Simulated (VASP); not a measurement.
# Shielding tensors and field gradients of PNF2, part 2 of 5

Wanted: the shieldings and field gradients at the nuclei of PNF2. The cell has space group Cmc2_1. The start is a cell from a database of measured crystal structures.

VASP 6.6.1, plane waves and PAW; the level of theory is named at each step.

So far. Step 2 (Ground state): The cell has a gap of 5.99 eV on this mesh and a pressure of +23.5 GPa, which holds the misfit of the given cell and coordinates with this functional, and any error of cutoff, mesh and data sets. Forces of up to 5.0 eV/Å remain in these settings, so the given coordinates are far from this level's minimum.

## 3. Shielding tensors

This step: chemical shifts by linear response (GIPAW), LDA; plane waves and PAW (P, F, N) (VASP 6.6.1).

LCHIMAG computes the induced currents by linear response. It needs tightly converged orbitals and a cutoff well above the default; LEFG adds the field gradients at no cost.

INCAR reads:

```
SYSTEM = PNF2
PREC = Accurate
ENCUT = 560
EDIFF = 1E-09
NELM = 100
ISMEAR = 0
SIGMA = 0.01
LREAL = .FALSE.
ALGO = Normal
GGA = CA
NBANDS = 32
LWAVE = .FALSE.
LCHARG = .FALSE.
KPAR = 4
LCHIMAG = .TRUE.
LEFG = .TRUE.
DQ = 0.001
ICHIBARE = 1
LNMR_SYM_RED = .TRUE.
```

POSCAR reads:

```
PNF2
1.0
    4.3450000000     -2.6900000000      0.0000000000
    4.3450000000      2.6900000000      0.0000000000
    0.0000000000      0.0000000000      4.8600000000
P F N
2 4 2
Direct
    0.8710000000      0.1290000000      0.5000000000
    0.1290000000      0.8710000000      0.0000000000
    0.8260000000      0.4240000000      0.4320000000
    0.1740000000      0.5760000000      0.9320000000
    0.5760000000      0.1740000000      0.4320000000
    0.4240000000      0.8260000000      0.9320000000
    0.0850000000      0.9150000000      0.2970000000
    0.9150000000      0.0850000000      0.7970000000
```

KPOINTS reads:

```
Automatic mesh
0
Gamma
6 6 4
0 0 0
```

Potentials, in the order of the species: P, F and N (LDA family, release 64).

The run is started by

```bash
$ mpirun -np 4 vasp_std
```

What it wrote:

```text
[banner, memory and clock lines left out]
running    4 mpi-ranks, on    1 nodes
 distrk:  each k-point on    1 cores,    4 groups
 distr:  one band on    1 cores,    1 groups

 POSCAR found type information on POSCAR P F N
 POSCAR found :  3 types and       8 ions
 LDA part: xc-table for (Slater(with rela. corr.)+CA(PZ))
 , standard interpolation
 POSCAR, INCAR and KPOINTS ok, starting setup
 FFT: planning ... GRIDC
 FFT: planning ... GRID_SOFT
 FFT: planning ... GRID
 WAVECAR not read
 entering main loop
       N       E                     dE             d eps       ncg     rms          rms(c)
DAV:   1     0.340214320289E+03    0.34021E+03   -0.27251E+04  2496   0.148E+03
DAV:   2    -0.406459129889E+02   -0.38086E+03   -0.37175E+03  3312   0.343E+02
DAV:   3    -0.604351400036E+02   -0.19789E+02   -0.19720E+02  3112   0.835E+01
DAV:   4    -0.606487743557E+02   -0.21363E+00   -0.21350E+00  3056   0.968E+00
DAV:   5    -0.606521452049E+02   -0.33708E-02   -0.33702E-02  3112   0.118E+00    0.368E+01
DAV:   6    -0.529348731812E+02    0.77173E+01   -0.22623E+01  2816   0.274E+01    0.196E+01
DAV:   7    -0.527572346447E+02    0.17764E+00   -0.24810E+00  3120   0.820E+00    0.524E+00
DAV:   8    -0.526902371629E+02    0.66997E-01   -0.23002E-01  2896   0.245E+00    0.239E+00
DAV:   9    -0.526798592897E+02    0.10378E-01   -0.22431E-02  3120   0.102E+00    0.280E-01
DAV:  10    -0.526800817508E+02   -0.22246E-03   -0.41969E-03  2960   0.375E-01    0.150E-01
DAV:  11    -0.526800835984E+02   -0.18476E-05   -0.79939E-04  3072   0.199E-01    0.666E-02
DAV:  12    -0.526800871453E+02   -0.35469E-05   -0.12522E-04  3080   0.713E-02    0.197E-02
DAV:  13    -0.526800839651E+02    0.31802E-05   -0.42242E-05  3056   0.417E-02    0.116E-02
DAV:  14    -0.526800841041E+02   -0.13897E-06   -0.38332E-06  3104   0.123E-02    0.292E-03
DAV:  15    -0.526800841880E+02   -0.83888E-07   -0.15916E-07  3064   0.238E-03    0.111E-03
DAV:  16    -0.526800842053E+02   -0.17311E-07   -0.14783E-08  3072   0.687E-04    0.468E-04
DAV:  17    -0.526800842053E+02   -0.18190E-11   -0.10907E-09  2112   0.207E-04
ion   1
     0.0000000     0.0000000    -0.1488973     4.2342064     0.0000000    -2.1624748
     0.0000365     0.0000000    -0.1488973     4.2342064     0.0000000    -2.1624748
     0.0000503     0.0000000    -0.1488973     4.2342064     0.0000000    -2.1624748
     0.0000692     0.0000000    -0.1488973     4.2342064     0.0000000    -2.1624748
     0.0000953     0.0000000    -0.1488973     4.2342064     0.0000000    -2.1624748

     0.0000000     0.0000000    12.8585360    67.7148160     0.0000000   -24.7314852
     0.0000365     0.0000000    12.8585046    67.7146638     0.0000000   -24.7314315
     0.0000503     0.0000000    12.8584854    67.7145704     0.0000000   -24.7313986
     0.0000692     0.0000000    12.8584534    67.7144149     0.0000000   -24.7313437
     0.0000953     0.0000000    12.8584005    67.7141578     0.0000000   -24.7312531

ion   2
     0.0000000     0.0000000     0.1488973     4.2342064     0.0000000    -2.1624748
     0.0000365     0.0000000     0.1488973     4.2342064     0.0000000    -2.1624748
     0.0000503     0.0000000     0.1488973     4.2342064     0.0000000    -2.1624748
     0.0000692     0.0000000     0.1488973     4.2342064     0.0000000    -2.1624748
     0.0000953     0.0000000     0.1488973     4.2342064     0.0000000    -2.1624748

     0.0000000     0.0000000   -12.8585360    67.7148160     0.0000000   -24.7314852
     0.0000365     0.0000000   -12.8585046    67.7146638     0.0000000   -24.7314315
     0.0000503     0.0000000   -12.8584854    67.7145704     0.0000000   -24.7313986
     0.0000692     0.0000000   -12.8584534    67.7144149     0.0000000   -24.7313437
     0.0000953     0.0000000   -12.8584005    67.7141578     0.0000000   -24.7312531

ion   3
     0.0000000   -15.1915439     5.2369428     8.1948633     5.2447716    -0.4111293
     0.0000310   -15.1915438     5.2369427     8.1948632     5.2447715    -0.4111293
     0.0000427   -15.1915436     5.2369427     8.1948631     5.2447715    -0.4111293
     0.0000588   -15.1915433     5.2369426     8.1948629     5.2447714    -0.4111293
     0.0000810   -15.1915428     5.2369424     8.1948626     5.2447712    -0.4111292

     0.0000000   -75.3905683    25.2922043    40.4714874    26.3368445    -4.5647960
     0.0000310   -75.3905376    25.2921941    40.4714710    26.3368337    -4.5647938
     0.0000427   -75.3905174    25.2921873    40.4714601    26.3368266    -4.5647924
     0.0000588   -75.3904830    25.2921759    40.4714417    26.3368146    -4.5647901
     0.0000810   -75.3904254    25.2921567    40.4714108    26.3367944    -4.5647861

ion   4
     0.0000000   -15.1915439    -5.2369428     8.1948633    -5.2447716    -0.4111293
     0.0000310   -15.1915438    -5.2369427     8.1948632    -5.2447715    -0.4111293
     0.0000427   -15.1915436    -5.2369427     8.1948631    -5.2447715    -0.4111293
     0.0000588   -15.1915433    -5.2369426     8.1948629    -5.2447714    -0.4111293
     0.0000810   -15.1915428    -5.2369424     8.1948626    -5.2447712    -0.4111292

     0.0000000   -75.3905683   -25.2922043    40.4714874   -26.3368445    -4.5647960
     0.0000310   -75.3905376   -25.2921941    40.4714710   -26.3368337    -4.5647938
     0.0000427   -75.3905174   -25.2921873    40.4714601   -26.3368266    -4.5647924
     0.0000588   -75.3904830   -25.2921759    40.4714417   -26.3368146    -4.5647901
     0.0000810   -75.3904254   -25.2921567    40.4714108   -26.3367944    -4.5647861

ion   5
     0.0000000    15.1915439     5.2369428     8.1948633    -5.2447716    -0.4111293
     0.0000310    15.1915438     5.2369427     8.1948632    -5.2447715    -0.4111293
     0.0000427    15.1915436     5.2369427     8.1948631    -5.2447715    -0.4111293
     0.0000588    15.1915433     5.2369426     8.1948629    -5.2447714    -0.4111293
     0.0000810    15.1915428     5.2369424     8.1948626    -5.2447712    -0.4111292

     0.0000000    75.3905683    25.2922043    40.4714874   -26.3368445    -4.5647960
     0.0000310    75.3905376    25.2921941    40.4714710   -26.3368337    -4.5647938
     0.0000427    75.3905174    25.2921873    40.4714601   -26.3368266    -4.5647924
     0.0000588    75.3904830    25.2921759    40.4714417   -26.3368146    -4.5647901
     0.0000810    75.3904254    25.2921567    40.4714108   -26.3367944    -4.5647861

ion   6
     0.0000000    15.1915439    -5.2369428     8.1948633     5.2447716    -0.4111293
     0.0000310    15.1915438    -5.2369427     8.1948632     5.2447715    -0.4111293
     0.0000427    15.1915436    -5.2369427     8.1948631     5.2447715    -0.4111293
[...]
RMM:   3    -0.157922297948E+03   -0.20934E+00   -0.22147E-01  4626   0.180E+00
RMM:   4    -0.157930482119E+03   -0.81842E-02   -0.16984E-02  4647   0.408E-01
RMM:   5    -0.157931259417E+03   -0.77730E-03   -0.11474E-03  4665   0.980E-02
RMM:   6    -0.157931312328E+03   -0.52910E-04   -0.11727E-04  4626   0.260E-02
RMM:   7    -0.157931318002E+03   -0.56738E-05   -0.84780E-06  4364   0.697E-03
RMM:   8    -0.157931318451E+03   -0.44946E-06   -0.10202E-06  4000   0.202E-03
RMM:   9    -0.157931318505E+03   -0.53576E-07   -0.83095E-08  3293   0.595E-04
RMM:  10    -0.157931318510E+03   -0.49938E-08   -0.12464E-08  2642   0.204E-04
RMM:  11    -0.157931318510E+03   -0.51475E-09   -0.72787E-10  2233   0.876E-05
BDIR= 3  IDIR= 1  IQ=  0
DAV:   1    -0.938932652558E+03   -0.93893E+03   -0.50787E-10  2048   0.129E-04
DAV:   2    -0.938932652558E+03    0.12835E-09   -0.75767E-11  1968   0.472E-05
       N       E                     dE             d eps       ncg     rms
RMM:   1    -0.154394244934E+03   -0.15439E+03   -0.19533E+02  4081   0.647E+01
RMM:   2    -0.157712856946E+03   -0.33186E+01   -0.62897E+00  4568   0.105E+01
RMM:   3    -0.157922060421E+03   -0.20920E+00   -0.22121E-01  4625   0.180E+00
RMM:   4    -0.157930231947E+03   -0.81715E-02   -0.16965E-02  4643   0.408E-01
RMM:   5    -0.157931008231E+03   -0.77628E-03   -0.11454E-03  4646   0.980E-02
RMM:   6    -0.157931061032E+03   -0.52801E-04   -0.11705E-04  4598   0.260E-02
RMM:   7    -0.157931066694E+03   -0.56623E-05   -0.84582E-06  4332   0.696E-03
RMM:   8    -0.157931067142E+03   -0.44793E-06   -0.10165E-06  3968   0.202E-03
RMM:   9    -0.157931067196E+03   -0.53398E-07   -0.82813E-08  3263   0.594E-04
RMM:  10    -0.157931067201E+03   -0.49734E-08   -0.12410E-08  2598   0.203E-04
RMM:  11    -0.157931067201E+03   -0.51244E-09   -0.72497E-10  2197   0.877E-05
BDIR= 3  IDIR= 1  IQ=  1
DAV:   1    -0.938934327081E+03   -0.93893E+03   -0.48821E-02  2800   0.116E+00
DAV:   2    -0.938934546663E+03   -0.21958E-03   -0.21958E-03  3032   0.273E-01
DAV:   3    -0.938934549070E+03   -0.24077E-05   -0.24078E-05  3008   0.266E-02
DAV:   4    -0.938934549125E+03   -0.54560E-07   -0.54523E-07  3040   0.404E-03
DAV:   5    -0.938934549127E+03   -0.17174E-08   -0.16814E-08  2864   0.604E-04
DAV:   6    -0.938934549127E+03   -0.13188E-10   -0.51934E-10  2232   0.116E-04
       N       E                     dE             d eps       ncg     rms
RMM:   1    -0.154394078459E+03   -0.15439E+03   -0.19533E+02  4080   0.647E+01
RMM:   2    -0.157711844644E+03   -0.33178E+01   -0.62870E+00  4565   0.105E+01
RMM:   3    -0.157920912085E+03   -0.20907E+00   -0.22096E-01  4627   0.180E+00
RMM:   4    -0.157929071051E+03   -0.81590E-02   -0.16945E-02  4645   0.408E-01
RMM:   5    -0.157929846336E+03   -0.77529E-03   -0.11435E-03  4665   0.979E-02
RMM:   6    -0.157929899032E+03   -0.52695E-04   -0.11684E-04  4627   0.259E-02
RMM:   7    -0.157929904683E+03   -0.56515E-05   -0.84399E-06  4364   0.696E-03
RMM:   8    -0.157929905128E+03   -0.44539E-06   -0.10018E-06  4000   0.201E-03
RMM:   9    -0.157929905183E+03   -0.54146E-07   -0.85075E-08  3290   0.598E-04
RMM:  10    -0.157929905188E+03   -0.51600E-08   -0.12966E-08  2633   0.205E-04
RMM:  11    -0.157929905188E+03   -0.51958E-09   -0.72332E-10  2237   0.878E-05
BDIR= 3  IDIR= 2  IQ= -1
DAV:   1    -0.938931614262E+03   -0.93893E+03   -0.45070E-02  2968   0.116E+00
DAV:   2    -0.938931851517E+03   -0.23726E-03   -0.23726E-03  3056   0.285E-01
DAV:   3    -0.938931854277E+03   -0.27605E-05   -0.27606E-05  3096   0.284E-02
DAV:   4    -0.938931854339E+03   -0.61844E-07   -0.61801E-07  3048   0.414E-03
DAV:   5    -0.938931854341E+03   -0.21735E-08   -0.21806E-08  3016   0.642E-04
DAV:   6    -0.938931854342E+03   -0.14063E-09   -0.63556E-10  2264   0.112E-04
       N       E                     dE             d eps       ncg     rms
RMM:   1    -0.154936492505E+03   -0.15494E+03   -0.17731E+02  4059   0.635E+01
RMM:   2    -0.157633327333E+03   -0.26968E+01   -0.57080E+00  4610   0.103E+01
RMM:   3    -0.157811189960E+03   -0.17786E+00   -0.18419E-01  4641   0.168E+00
RMM:   4    -0.157818385157E+03   -0.71952E-02   -0.14802E-02  4660   0.376E-01
RMM:   5    -0.157819065905E+03   -0.68075E-03   -0.10192E-03  4659   0.917E-02
RMM:   6    -0.157819115854E+03   -0.49949E-04   -0.10970E-04  4669   0.248E-02
RMM:   7    -0.157819121281E+03   -0.54266E-05   -0.81555E-06  4383   0.666E-03
RMM:   8    -0.157819121726E+03   -0.44549E-06   -0.10520E-06  3916   0.197E-03
RMM:   9    -0.157819121777E+03   -0.50421E-07   -0.74542E-08  3228   0.553E-04
RMM:  10    -0.157819121781E+03   -0.41592E-08   -0.99736E-09  2607   0.191E-04
RMM:  11    -0.157819121781E+03   -0.49587E-09   -0.74641E-10  2198   0.841E-05
BDIR= 3  IDIR= 2  IQ=  0
DAV:   1    -0.938932652558E+03   -0.93893E+03   -0.50820E-10  2048   0.129E-04
DAV:   2    -0.938932652558E+03   -0.87539E-10   -0.71574E-11  1968   0.472E-05
       N       E                     dE             d eps       ncg     rms
RMM:   1    -0.154934527854E+03   -0.15493E+03   -0.17731E+02  4060   0.635E+01
RMM:   2    -0.157630411184E+03   -0.26959E+01   -0.57059E+00  4610   0.103E+01
RMM:   3    -0.157808233660E+03   -0.17782E+00   -0.18418E-01  4638   0.168E+00
RMM:   4    -0.157815433237E+03   -0.71996E-02   -0.14832E-02  4653   0.376E-01
RMM:   5    -0.157816112734E+03   -0.67950E-03   -0.10175E-03  4646   0.915E-02
RMM:   6    -0.157816162494E+03   -0.49759E-04   -0.10882E-04  4654   0.247E-02
RMM:   7    -0.157816167916E+03   -0.54224E-05   -0.81589E-06  4358   0.666E-03
RMM:   8    -0.157816168362E+03   -0.44576E-06   -0.10537E-06  3897   0.197E-03
RMM:   9    -0.157816168412E+03   -0.50406E-07   -0.74414E-08  3199   0.552E-04
RMM:  10    -0.157816168416E+03   -0.41470E-08   -0.99496E-09  2580   0.190E-04
RMM:  11    -0.157816168417E+03   -0.49417E-09   -0.74012E-10  2179   0.842E-05
BDIR= 3  IDIR= 2  IQ=  1
DAV:   1    -0.938933211477E+03   -0.93893E+03   -0.45070E-02  2944   0.116E+00
DAV:   2    -0.938933448802E+03   -0.23733E-03   -0.23733E-03  3048   0.285E-01
DAV:   3    -0.938933451567E+03   -0.27641E-05   -0.27641E-05  3088   0.284E-02
DAV:   4    -0.938933451627E+03   -0.60252E-07   -0.60213E-07  3024   0.409E-03
DAV:   5    -0.938933451629E+03   -0.20120E-08   -0.21028E-08  2984   0.633E-04
DAV:   6    -0.938933451629E+03   -0.13893E-09   -0.57797E-10  2264   0.108E-04
       N       E                     dE             d eps       ncg     rms
RMM:   1    -0.154931682160E+03   -0.15493E+03   -0.17730E+02  4060   0.635E+01
RMM:   2    -0.157626617517E+03   -0.26949E+01   -0.57039E+00  4610   0.103E+01
RMM:   3    -0.157804401337E+03   -0.17778E+00   -0.18417E-01  4643   0.168E+00
RMM:   4    -0.157811604683E+03   -0.72033E-02   -0.14853E-02  4662   0.376E-01
RMM:   5    -0.157812283583E+03   -0.67890E-03   -0.10136E-03  4662   0.915E-02
RMM:   6    -0.157812333566E+03   -0.49984E-04   -0.10961E-04  4674   0.247E-02
RMM:   7    -0.157812339007E+03   -0.54404E-05   -0.81636E-06  4376   0.666E-03
RMM:   8    -0.157812339453E+03   -0.44641E-06   -0.10563E-06  3921   0.197E-03
RMM:   9    -0.157812339504E+03   -0.50448E-07   -0.74388E-08  3222   0.552E-04
RMM:  10    -0.157812339508E+03   -0.41439E-08   -0.99601E-09  2604   0.191E-04
RMM:  11    -0.157812339508E+03   -0.49218E-09   -0.73295E-10  2194   0.843E-05
       N       E                     dE             d eps       ncg     rms
RLQ:   1    -0.225143151931E+01   -0.22514E+01   -0.35583E+00  4032   0.672E+00
RLQ:   2    -0.229179755767E+01   -0.40366E-01   -0.62069E-02  4567   0.101E+00
RLQ:   3    -0.229358446174E+01   -0.17869E-02   -0.24682E-03  4635   0.167E-01
RLQ:   4    -0.229367008897E+01   -0.85627E-04   -0.13762E-04  4635   0.369E-02
RLQ:   5    -0.229367633124E+01   -0.62423E-05   -0.12688E-05  4664   0.904E-03
RLQ:   6    -0.229367685897E+01   -0.52773E-06   -0.87124E-07  4130   0.235E-03
RLQ:   7    -0.229367690608E+01   -0.47108E-07   -0.10583E-07  3635   0.661E-04
RLQ:   8    -0.229367691064E+01   -0.45583E-08   -0.73465E-09  2833   0.199E-04
RLQ:   9    -0.229367691106E+01   -0.42278E-09   -0.96379E-10  2221   0.852E-05
```

It took 9.5 min on 4 MPI ranks of Intel Xeon 6975P-C (Granite Rapids), shared host; peak memory 3.2 GiB; 38 min of CPU time.

(Part 2 of 5 ends here.)

[Lines on the potential files, build, host, timing and source positions are cut from VASP's logs without a mark.]

[Logs are printed without paths, hosts, clocks, repeated set-up lines and the standing remarks that a program may print on its own settings, such as how far it seeks lower states.]

[Hosts, paths, dates, database ids (printed as entryN), source tags and the programs' standing remarks are cut or masked in the printed files.]
